**CsPbCl₃: the cubic cell edge**

In cubic CsPbCl₃ every atom sits on a site fixed by symmetry, so the cell edge $a$ is the only length to find. It is twice the Pb–Cl distance, and it settles where ionic attraction and dispersion balance the repulsion of closed shells.

**Measurement**

The value comes from "Investigation of the structural, electronic, and optical properties of Mn-doped CsPbCl3: theory and experiment" (2019, doi:10.1039/c9ra05685h), for undoped nanocrystals about 12.5 nm across.

| quantity, as the paper describes it | measured | unit | conditions | method | source |
| --- | --- | --- | --- | --- | --- |
| a: cubic a from (110) lattice fringe spacing | 5.603 | Å | – | HRTEM | this paper |

It is a (110) fringe spacing of 0.3963 nm times $\sqrt{2}$, which strictly gives 5.605 Å. A single fringe spacing is seldom good to better than roughly 1 %, but X-ray diffraction in the same paper gives 5.610 Å. The paper calls the crystals cubic. As recalled, the bulk is cubic only above about 320 K, with slightly tilted octahedra below; one spacing would hardly reveal that.

**Plan and runs**

LDA usually binds too tightly and PBE too loosely. PBEsol is designed for lattice constants, and D3(BJ) adds the dispersion that PBE lacks. A coarse PBE run tests light settings. All were run in VASP 6.6.1 with static nuclei and without spin-orbit coupling. Relaxations with AM05 and RPBE were planned but did not finish in time.

In the PBE+D3(BJ) input, `ISIF = 3` frees cell and atoms, and `IVDW = 12` switches on dispersion.

Input:

```
=== INCAR ===
SYSTEM = CsPbCl3
  ALGO = Normal
  EDIFF = 1E-6
  EDIFFG = -0.01
  ENCUT = 600
  GGA = PE
  IBRION = 2
  ISIF = 3
  ISMEAR = 0
  IVDW = 12
  LASPH = .TRUE.
  LCHARG = .FALSE.
  LREAL = .FALSE.
  LWAVE = .FALSE.
  NELM = 80
  NSW = 90
  PREC = Accurate
  SIGMA = 0.03
=== KPOINTS ===
k-points
0
G
  6 6 6
  0 0 0
=== POSCAR ===
CsPbCl3
1.0
    5.6050000000      0.0000000000      0.0000000000
    0.0000000000      5.6050000000      0.0000000000
    0.0000000000      0.0000000000      5.6050000000
Cs Pb Cl
1 1 3
Direct
    0.0000000000      0.0000000000      0.0000000000
    0.5000000000      0.5000000000      0.5000000000
    0.5000000000      0.5000000000      0.0000000000
    0.0000000000      0.5000000000      0.5000000000
    0.5000000000      0.0000000000      0.5000000000
=== PAW datasets ===
Cs_sv Pb_d Cl (PBE set)
```

Run as:

```
mpirun -np 1 vasp_std > vasp.out
```

Printed output ([...] marks what is left out):

```
--- OSZICAR ---
   1 F= -.18502487E+02 E0= -.18502487E+02  d E =-.185025E+02
   2 F= -.18517928E+02 E0= -.18517928E+02  d E =-.154409E-01
   3 F= -.18518374E+02 E0= -.18518374E+02  d E =-.158874E-01
--- OUTCAR ---
 Subroutine INISYM returns: Found 48 space group operations
 Found     20 irreducible k-points:
[...]
  in kB       0.17505     0.17505     0.17505    -0.00000    -0.00000    -0.00000
  external pressure =        0.18 kB  Pullay stress =        0.00 kB
[...]
 VOLUME and BASIS-vectors are now :
  energy-cutoff  :      600.00
  volume of cell :      181.93
      direct lattice vectors                 reciprocal lattice vectors
     5.666351027  0.000000000 -0.000000000     0.176480418 -0.000000000 -0.000000000
     0.000000000  5.666351027 -0.000000000    -0.000000000  0.176480418  0.000000000
     0.000000000  0.000000000  5.666351027     0.000000000  0.000000000  0.176480418
[...]
 POSITION                                       TOTAL-FORCE (eV/Angst)
      0.00000      0.00000      0.00000         0.000000      0.000000      0.000000
      2.83318      2.83318      2.83318        -0.000000      0.000000      0.000000
      2.83318      2.83318     -0.00000         0.000000      0.000000      0.000000
      0.00000      2.83318      2.83318        -0.000000      0.000000      0.000000
      2.83318      0.00000      2.83318         0.000000      0.000000      0.000000
[...]
  FREE ENERGIE OF THE ION-ELECTRON SYSTEM (eV)
  free  energy   TOTEN  =       -18.5183741803 eV
  energy  without entropy=      -18.5183741803  energy(sigma->0) =      -18.51837418
[...]
 reached required accuracy - stopping structural energy minimisation
[...]
```

The run used 2.3 min of wall time (2.3 min of CPU time) on 1 MPI rank of AMD EPYC 9R45 96, shared host; peak memory 0.39 GiB.

The forces vanish by symmetry at any $a$, so the external pressure is the line to check; the edge is read under the direct lattice vectors. PBEsol needs only two changes.

The input, as changes against the previous one (- removed, + added):

```diff
-INCAR: GGA = PE
+INCAR: GGA = PS
-INCAR: IVDW = 12
```

Command:

```
mpirun -np 1 vasp_std > vasp.out
```

Output ([...] marks what is left out):

```
--- OSZICAR ---
   1 F= -.18381960E+02 E0= -.18381960E+02  d E =-.183820E+02
   2 F= -.18382717E+02 E0= -.18382717E+02  d E =-.757227E-03
--- OUTCAR ---
 Subroutine INISYM returns: Found 48 space group operations
 Found     20 irreducible k-points:
   k-points           NKPTS =     20   k-points in BZ     NKDIM =     20   number of bands    NBANDS=     26
[...]
  in kB        0.3612600      0.3612600      0.3612600      0.0000000      0.0000000      0.0000000
  external PRESSURE =       0.3612600 kB  Pullay stress =       0.0000000 kB
[...]
 VOLUME and BASIS-vectors are now :
  energy-cutoff  :      600.00
  volume of cell :      177.13
      direct lattice vectors                 reciprocal lattice vectors
     5.616079052 -0.000000000 -0.000000000     0.178060172 -0.000000000 -0.000000000
     0.000000000  5.616079052  0.000000000     0.000000000  0.178060172 -0.000000000
     0.000000000  0.000000000  5.616079052     0.000000000 -0.000000000  0.178060172
[...]
 POSITION                                       TOTAL-FORCE (eV/Angst)
      0.00000      0.00000      0.00000         0.000000      0.000000      0.000000
      2.80804      2.80804      2.80804         0.000000      0.000000      0.000000
      2.80804      2.80804     -0.00000         0.000000      0.000000      0.000000
      0.00000      2.80804      2.80804        -0.000000      0.000000      0.000000
      2.80804     -0.00000      2.80804         0.000000      0.000000      0.000000
[...]
  FREE ENERGIE OF THE ION-ELECTRON SYSTEM (eV)
  free  energy   TOTEN  =       -18.3827167325 eV
  energy  without entropy=      -18.3827167325  energy(sigma->0) =      -18.38271673
[...]
 reached required accuracy - stopping structural energy minimisation
[...]
```

The run used 98 s of wall time (97 s of CPU time) on 1 MPI rank of AMD EPYC 9R45 (Zen 5), shared host; peak memory 0.37 GiB.

Both are first relaxations. A second one, with the plane-wave basis rebuilt for the new cell, lengthened $a$ by 0.002 to 0.003 Å and gave the values below. Each such pair at full settings took three to four CPU minutes on one rank.

| quantity | level | computed | measured | computed − measured |
| --- | --- | --- | --- | --- |
| cubic lattice constant a (Å) | PBE, coarse k mesh, 300 eV | 5.685 | 5.603 | +0.082 (+1.5 %) |
|  | LDA | 5.525 |  | −0.078 (−1.4 %) |
|  | PBE | 5.735 |  | +0.132 (+2.4 %) |
|  | PBE+D3(BJ) | 5.668 |  | +0.065 (+1.2 %) |
|  | PBEsol | 5.619 |  | +0.016 (+0.3 %) |

**Reading the result**

PBEsol lies within the rough 1 % assumed above for the fringe spacing; the paper itself states neither an error nor a measuring temperature, which is taken here as room temperature. Two effects are missing, however: warming to room temperature should lengthen a soft halide by roughly 1 %, while tilting, which the cubic model forbids, should shorten the mean edge by perhaps as much. They may cancel, but since neither was computed, PBEsol, LDA and PBE+D3(BJ) cannot be ranked firmly.

PBE is probably too long either way: expansion widens its miss, and tilting of the rough size assumed above would remove less than half of it. Diffraction gives nearly the same edge as the fringes, so an error in the measured cell is unlikely to account for the rest. Spin-orbit coupling should matter by a few tenths of a per cent at most. Most of the excess therefore probably belongs to the functional, and adding dispersion roughly halves the miss.

The coarse PBE run comes closer than the careful one for the wrong reason. A 300 eV cutoff tends to compress the cell; the 3×3×3 mesh and the simpler lead dataset changed too, so their shares are not separated.

The paper reports good agreement for its own PBE calculation, 5.605 Å, which is about 0.13 Å below the PBE value here. It used norm-conserving pseudopotentials and a small local basis, which may shorten the cell. Its value also equals the database cell from which the runs here start, and its quoted convergence test is on forces, which cannot fix $a$ in this structure. Yet its doped cell did shrink, to 5.574 Å, so the cell was apparently free to move. The discrepancy stays open; the stress at 5.605 Å in that setup would show whether that cell was really relaxed.

**What carries over**

For other cubic halide perovskites, the order LDA, PBEsol, PBE+D3(BJ), PBE from short to long is likely to return, and the pressure remains the quantity to converge. The 0.3 % margin of PBEsol does not carry over, because expansion and tilting need not offset each other in the same way in a bromide or an iodide.

Results with r2SCAN are not shown here.
